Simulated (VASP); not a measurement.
# Rb2ThF6 in VASP: single point with PBEsol

Aim: the single point of Rb2ThF6 with PBEsol.

All numbers are computed with VASP 6.6.1; they aren't measurements. Logs are shortened: lines on timing, memory, paths and dates and some standing lists are left out, and cuts for length are marked.

## Step 1: The cell of the first run

The typed cell holds 9 atoms: a = 6.883 Å, b = 6.883 Å, c = 3.849 Å, α = 90.00°, β = 90.00°, γ = 60.00°.

## Step 2: Single point, PBEsol

Contents of INCAR:

```
PREC = Accurate
ENCUT = 600
EDIFF = 1E-6
ISMEAR = 0
SIGMA = 0.012
LREAL = False
LASPH = True
NELM = 200
ALGO = Normal
ISIF = 2
LWAVE = False
LCHARG = False
GGA = PS
NBANDS = 46
GGA_COMPAT = False
LMAXMIX = 6
```

Contents of KPOINTS:

```
regular mesh
0
Gamma
  4 4 8
```

Contents of POSCAR:

```
Rb2ThF6
1.0
    3.4416750000      5.9611520000      0.0000000000
   -3.4416750000      5.9611520000      0.0000000000
    0.0000000000      0.0000000000      3.8486470000
F Rb Th
6 2 1
Direct
    0.2200000000      0.7800000000      0.5000000000
    0.7800000000      0.0000000000      0.5000000000
    0.0000000000      0.2200000000      0.5000000000
    0.6400000000      0.3600000000      0.0000000000
    0.3600000000      0.0000000000      0.0000000000
    0.0000000000      0.6400000000      0.0000000000
    0.3333000000      0.3334000000      0.5000000000
    0.6667000000      0.6666000000      0.5000000000
    0.0000000000      0.0000000000      0.0000000000
```

Potentials or basis: VASP PAW PBE potentials, release 64 (F, Rb_sv, Th).

The run is started by

```sh
cat potpaw_PBE.64/F/POTCAR potpaw_PBE.64/Rb_sv/POTCAR potpaw_PBE.64/Th/POTCAR > POTCAR
mpirun -np 1 vasp_std > vasp.out
```

OUTCAR:

```text
PREC = Accurate
   ENCUT = 600
   EDIFF = 1E-6
   ISMEAR = 0
   LREAL = False
   LASPH = True
   NELM = 200
   ISIF = 2
   GGA = PS

 ion  position               nearest neighbor table
   1  0.220  0.780  0.500-   9 2.45   9 2.45   7 2.77   8 2.77
   2  0.780  0.000  0.500-   9 2.45   9 2.45   8 2.77   7 2.77
   3  0.000  0.220  0.500-   9 2.45   9 2.45   8 2.77   7 2.77
   4  0.640  0.360  0.000-   9 2.48   8 2.93   8 2.93   7 2.93   7 2.93
   5  0.360  0.000  0.000-   9 2.48   7 2.93   7 2.93   8 2.93   8 2.93
   6  0.000  0.640  0.000-   9 2.48   7 2.93   7 2.93   8 2.93   8 2.93
   7  0.333  0.333  0.500-   1 2.77   3 2.77   2 2.77   6 2.93   6 2.93   4 2.93   4 2.93   5 2.93
                             5 2.93   8 3.97   8 3.97   8 3.97   9 4.42   9 4.42   9 4.42   9 4.42
   8  0.667  0.667  0.500-   3 2.77   1 2.77   2 2.77   4 2.93   4 2.93   6 2.93   6 2.93   5 2.93
                             5 2.93   7 3.97   7 3.97   7 3.97   9 4.42   9 4.42   9 4.42   9 4.42
   9  0.000  0.000  0.000-   2 2.45   3 2.45   2 2.45   3 2.45   1 2.45   1 2.45   6 2.48   5 2.48
                             4 2.48   8 4.42   8 4.42   7 4.42   7 4.42   7 4.42   8 4.42   8 4.42

  LATTYP: Found a hexagonal cell.
 ALAT       =     6.8833465678
 C/A-ratio  =     0.5591243971

  Lattice vectors:

 A1 = (   3.4416750000,  -5.9611520000,   0.0000000000)
 A2 = (   3.4416750000,   5.9611520000,   0.0000000000)
 A3 = (   0.0000000000,   0.0000000000,   3.8486470000)

Analysis of symmetry for initial positions (statically):
=====================================================================
 Subroutine PRICEL returns:
 Original cell was already a primitive cell.

 Routine SETGRP: Setting up the symmetry group for a
 hexagonal supercell.

 Subroutine GETGRP returns: Found  4 space group operations
 (whereof  4 operations were pure point group operations)
 out of a pool of 24 trial point group operations.

The static configuration has the point symmetry C_2v.

Analysis of symmetry for dynamics (positions and initial velocities):
=====================================================================
 Subroutine PRICEL returns:
 Original cell was already a primitive cell.

 Routine SETGRP: Setting up the symmetry group for a
 hexagonal supercell.

 Subroutine GETGRP returns: Found  4 space group operations
 (whereof  4 operations were pure point group operations)
 out of a pool of 24 trial point group operations.

The dynamic configuration has the point symmetry C_2v.

 Subroutine INISYM returns: Found  4 space group operations
 (whereof  4 operations are pure point group operations),
 and found     1 'primitive' translations

----------------------------------------------------------------------------------------

                                     Primitive cell

  volume of cell :     157.9204

  direct lattice vectors                    reciprocal lattice vectors
     3.441675000  5.961152000  0.000000000     0.145278099  0.083876405  0.000000000
    -3.441675000  5.961152000  0.000000000    -0.145278099  0.083876405  0.000000000
     0.000000000  0.000000000  3.848647000     0.000000000  0.000000000  0.259831572

  length of vectors
     6.883346568  6.883346568  3.848647000     0.167752727  0.167752727  0.259831572

  position of ions in fractional coordinates (direct lattice)
     0.220000000  0.780000000  0.500000000
     0.780000000  0.000000000  0.500000000
     0.000000000  0.220000000  0.500000000
     0.640000000  0.360000000  0.000000000
     0.360000000  0.000000000  0.000000000
     0.000000000  0.640000000  0.000000000
     0.333300000  0.333400000  0.500000000
     0.666700000  0.666600000  0.500000000
     0.000000000  0.000000000  0.000000000

  ion indices of the primitive-cell ions
   primitive index   ion index
                 1           1
                 2           2
                 3           3
                 4           4
                 5           5
                 6           6
                 7           7
                 8           8
                 9           9

----------------------------------------------------------------------------------------

 KPOINTS: regular mesh

Automatic generation of k-mesh.
 Grid dimensions read from file:
 generate k-points for:    4    4    8

 Generating k-lattice:

  Cartesian coordinates                     Fractional coordinates (reciprocal lattice)
     0.036319525  0.020969101  0.000000000     0.250000000  0.000000000  0.000000000
    -0.036319525  0.020969101  0.000000000     0.000000000  0.250000000  0.000000000
     0.000000000  0.000000000  0.032478946     0.000000000  0.000000000  0.125000000

  Length of vectors
     0.041938182  0.041938182  0.032478946

  Shift w.r.t. Gamma in fractional coordinates (k-lattice)
     0.000000000  0.000000000  0.000000000

 Subroutine IBZKPT returns following result:
 ===========================================

 Found     35 irreducible k-points:

 Following reciprocal coordinates:
            Coordinates               Weight
  0.000000  0.000000  0.000000      1.000000
  0.250000  0.000000  0.000000      4.000000
  0.000000  0.250000  0.000000      2.000000
  0.500000  0.000000  0.000000      2.000000
  0.000000  0.500000  0.000000      1.000000
  0.500000  0.250000  0.000000      2.000000
[... 16 lines left out ...]
  0.250000  0.000000  0.375000      8.000000
  0.000000  0.250000  0.375000      4.000000
 [... further k-points ...]
   k-points           NKPTS =     35   k-points in BZ     NKDIM =     35   number of bands    NBANDS=     46
   number of dos      NEDOS =    301   number of ions     NIONS =      9
   total plane-waves  NPLWV = 100352
   dimension x,y,z NGX =    56 NGY =   56 NGZ =   32
   dimension x,y,z NGXF=   112 NGYF=  112 NGZF=   64
   ions per type =               6   2   1
   NGX,Y,Z   is equivalent  to a cutoff of  13.53, 13.53, 13.82 a.u.
   NGXF,Y,Z  is equivalent  to a cutoff of  27.05, 27.05, 27.65 a.u.
 SYSTEM =  unknown system
   PREC   = accura    normal or accurate (medium, high low for compatibility)
   ISTART =      0    job   : 0-new  1-cont  2-samecut
   ICHARG =      2    charge: 1-file 2-atom 10-const
   ISPIN  =      1    spin polarized calculation?
   LNONCOLLINEAR =      F non collinear calculations
   LSORBIT =      F    spin-orbit coupling
   LASPH  =      T    aspherical Exc in radial PAW
   ENCUT  =  600.0 eV  44.10 Ry    6.64 a.u.  13.75 13.75  7.69*2*pi/ulx,y,z
   NELM   =    200;   NELMIN=  2; NELMDL= -5     # of ELM steps
   EDIFF  = 0.1E-05   stopping-criterion for ELM
   LREAL  =      F    real-space projection
   EDIFFG = 0.1E-04   stopping-criterion for IOM
   NSW    =      0    number of steps for IOM
   IBRION =     -1    ionic relax: 0-MD 1-quasi-New 2-CG
   NFREE  =      0    steps in history (QN), initial steepest desc. (CG)
   ISIF   =      2    stress and relaxation
   ISYM   =      2    0-nonsym 1-usesym 2-fastsym
   POTIM  = 0.5000    time-step for ionic-motion
   TEBEG  =    0.0;   TEEND  =   0.0 temperature during run
   PSTRESS=    0.0 pullay stress
   NELECT =      72.0000    total number of electrons
   NUPDOWN=      -1.0000    fix difference up-down
   EMIN   =  10.00;   EMAX   =-10.00  energy-range for DOS
   EFERMI =   0.00;   METHOD = LEGACY
   ISMEAR =     0;   SIGMA  =   0.01  broadening in eV -4-tet -1-fermi 0-gaus
   EFERMI_NEDOS =   21; number of points for ismear=-14 and -15
   IALGO  =     38    algorithm
   IMIX   =      4    mixing-type and parameters
     AMIX     =   0.40;   BMIX     =  1.00
     AMIX_MAG =   1.60;   BMIX_MAG =  1.00
  volume/ion in A,a.u.               =      17.55       118.41
  Fermi-wavevector in a.u.,A,eV,Ry     =   1.260007  2.381068 21.600849  1.587618
  Thomas-Fermi vector in A             =   2.393538
   LORBIT       =      0    0 simple, 1 ext, 2 COOP (PROOUT), +10 PAW based schemes
   GGA     = PS    functional components
   LHFCALC =     F    Hartree Fock is set to
   AEXX    =    0.0000 exact exchange contribution
   IVDW    =     0    specifies the selected vdW correction
   LEPSILON=     F    determine dielectric tensor
   LRPA    =     F    only Hartree local field effects (RPA)
 non-spin polarized calculation
 Gauss-broadening in eV      SIGMA  =   0.01
  energy-cutoff  :      600.00
  volume of cell :      157.92
 maximum number of plane-waves:      5308
 NGX is ok and might be reduce to    56
   NGX = 27   NGY = 27   NGZ = 15

 number of electron      71.9999984 magnetization

 Free energy of the ion-electron system (eV)
  ---------------------------------------------------
  ext. energy  EPLUGINS =         0.00000000
  ---------------------------------------------------
  free energy    TOTEN  =       -53.79892045 eV

  energy without entropy =      -53.79892045  energy(sigma->0) =      -53.79892045

 E-fermi :  -1.3337     XC(G=0):  -9.3691

 val. band max:       -1.5246018870   @ k =   0.0000   0.0000   0.0000
 cond. band min:       4.0938387365   @ k =   0.0000   0.0000   0.5000
 fundamental gap:      5.6184406235
 Fermi energy:        -1.3337181264

 k-point     1 :       0.0000    0.0000    0.0000
  band No.  band energies     occupation
      1     -38.0455      2.00000
      2     -23.7259      2.00000
      3     -23.6142      2.00000
      4     -21.9568      2.00000
      5     -21.9565      2.00000
      6     -21.9425      2.00000
[... 38 lines left out ...]
     45       6.3917      0.00000
     46       6.3917      0.00000

 k-point     2 :       0.2500    0.0000    0.0000
  band No.  band energies     occupation
      1     -38.0455      2.00000
      2     -23.7131      2.00000
      3     -23.6281      2.00000
      4     -21.9810      2.00000
      5     -21.9550      2.00000
      6     -21.9250      2.00000
[... 38 lines left out ...]
     45       6.4402      0.00000
     46       6.6324      0.00000

 k-point     3 :       0.0000    0.2500    0.0000
  band No.  band energies     occupation
      1     -38.0455      2.00000
      2     -23.7131      2.00000
      3     -23.6281      2.00000
      4     -21.9812      2.00000
      5     -21.9547      2.00000
      6     -21.9251      2.00000
[... 38 lines left out ...]
     45       6.4401      0.00000
     46       6.6324      0.00000

 k-point     4 :       0.5000    0.0000    0.0000
  band No.  band energies     occupation
      1     -38.0455      2.00000
      2     -23.6917      2.00000
      3     -23.6506      2.00000
      4     -21.9941      2.00000
      5     -21.9525      2.00000
      6     -21.9193      2.00000
[... 920 lines left out ...]
     45       6.6591      0.00000
     46       6.6718      0.00000

 k-point    23 :       0.2500    0.0000    0.3750
  band No.  band energies     occupation
      1     -38.0010      2.00000
      2     -23.6600      2.00000
      3     -23.5876      2.00000
      4     -22.5022      2.00000
      5     -21.7875      2.00000
      6     -21.7745      2.00000
[... 38 lines left out ...]
     45       6.8428      0.00000
     46       6.9230      0.00000

 k-point    24 :       0.0000    0.2500    0.3750
  band No.  band energies     occupation
      1     -38.0010      2.00000
      2     -23.6600      2.00000
      3     -23.5875      2.00000
      4     -22.5022      2.00000
      5     -21.7873      2.00000
      6     -21.7748      2.00000
[... 38 lines left out ...]
     45       6.8427      0.00000
     46       6.9228      0.00000

 [... further k-points ...]

------------------------ aborting loop because EDIFF is reached ----------------------------------------

  FORCE on cell =-STRESS in cart. coord.  units (eV):
  Direction    XX          YY          ZZ          XY          YZ          ZX
  --------------------------------------------------------------------------------------
  -------------------------------------------------------------------------------------
  Total       -6.0482606     -6.0505681     -4.8532149     -0.0020053      0.0000000      0.0000000
  in kB      -61.3624867    -61.3858967    -49.2381781     -0.0203443      0.0000000      0.0000000
  external PRESSURE =     -57.3288539 kB  Pullay stress =       0.0000000 kB

 VOLUME and BASIS-vectors are now :
 -----------------------------------------------------------------------------
  energy-cutoff  :      600.00
  volume of cell :      157.92
      direct lattice vectors                 reciprocal lattice vectors
     3.441675000  5.961152000  0.000000000     0.145278099  0.083876405  0.000000000
    -3.441675000  5.961152000  0.000000000    -0.145278099  0.083876405  0.000000000
     0.000000000  0.000000000  3.848647000     0.000000000  0.000000000  0.259831572

 POSITION                                       TOTAL-FORCE (eV/Angst)
 -----------------------------------------------------------------------------------
     -1.92734      5.96115      1.92432        -0.564374      0.000199      0.000000
      2.68451      4.64970      1.92432         0.282093      0.488599      0.000000
     -0.75717      1.31145      1.92432         0.282360     -0.488663      0.000000
      0.96367      5.96115      0.00000         1.403878      0.000074      0.000000
      1.23900      2.14601      0.00000        -0.702158     -1.216173      0.000000
     -2.20267      3.81514      0.00000        -0.701875      1.215830      0.000000
     -0.00034      3.97430      1.92432         0.001303     -0.000774      0.000000
      0.00034      7.94800      1.92432        -0.001322      0.000741      0.000000
      0.00000      0.00000      0.00000         0.000096      0.000167      0.000000
 -----------------------------------------------------------------------------------
    total drift:                                0.000042     -0.000019     -0.000000

  FREE ENERGIE OF THE ION-ELECTRON SYSTEM (eV)
  ---------------------------------------------------
  free  energy   TOTEN  =       -53.7989204522 eV

  energy  without entropy=      -53.7989204522  energy(sigma->0) =      -53.79892045
```

Wall time 11 min (1 thread of Intel Xeon 8259CL, shared host); peak memory 0.49 GiB.

What came out:

```
Free energy            : -53.7989 eV
Pressure               : -5.7 GPa
Largest force          : 1.404 eV/Å
Band gap on the k mesh : 5.62 eV (least direct gap 5.68 eV)
```

Forces in eV/Å, atoms in the order of the input:
```
F   -0.564  0.000  0.000
F    0.282  0.489  0.000
F    0.282 -0.489  0.000
F    1.404  0.000  0.000
F   -0.702 -1.216  0.000
F   -0.702  1.216  0.000
Rb   0.001 -0.001  0.000
Rb  -0.001  0.001  0.000
Th   0.000  0.000  0.000
```

Caveat: the cell stands under tension; the PAW data sets were made with another functional, which shifts forces and pressure a little; spin-orbit coupling is left out, which moves the levels of the heavy elements. As with any semilocal functional, this PBEsol gap is likely too small.
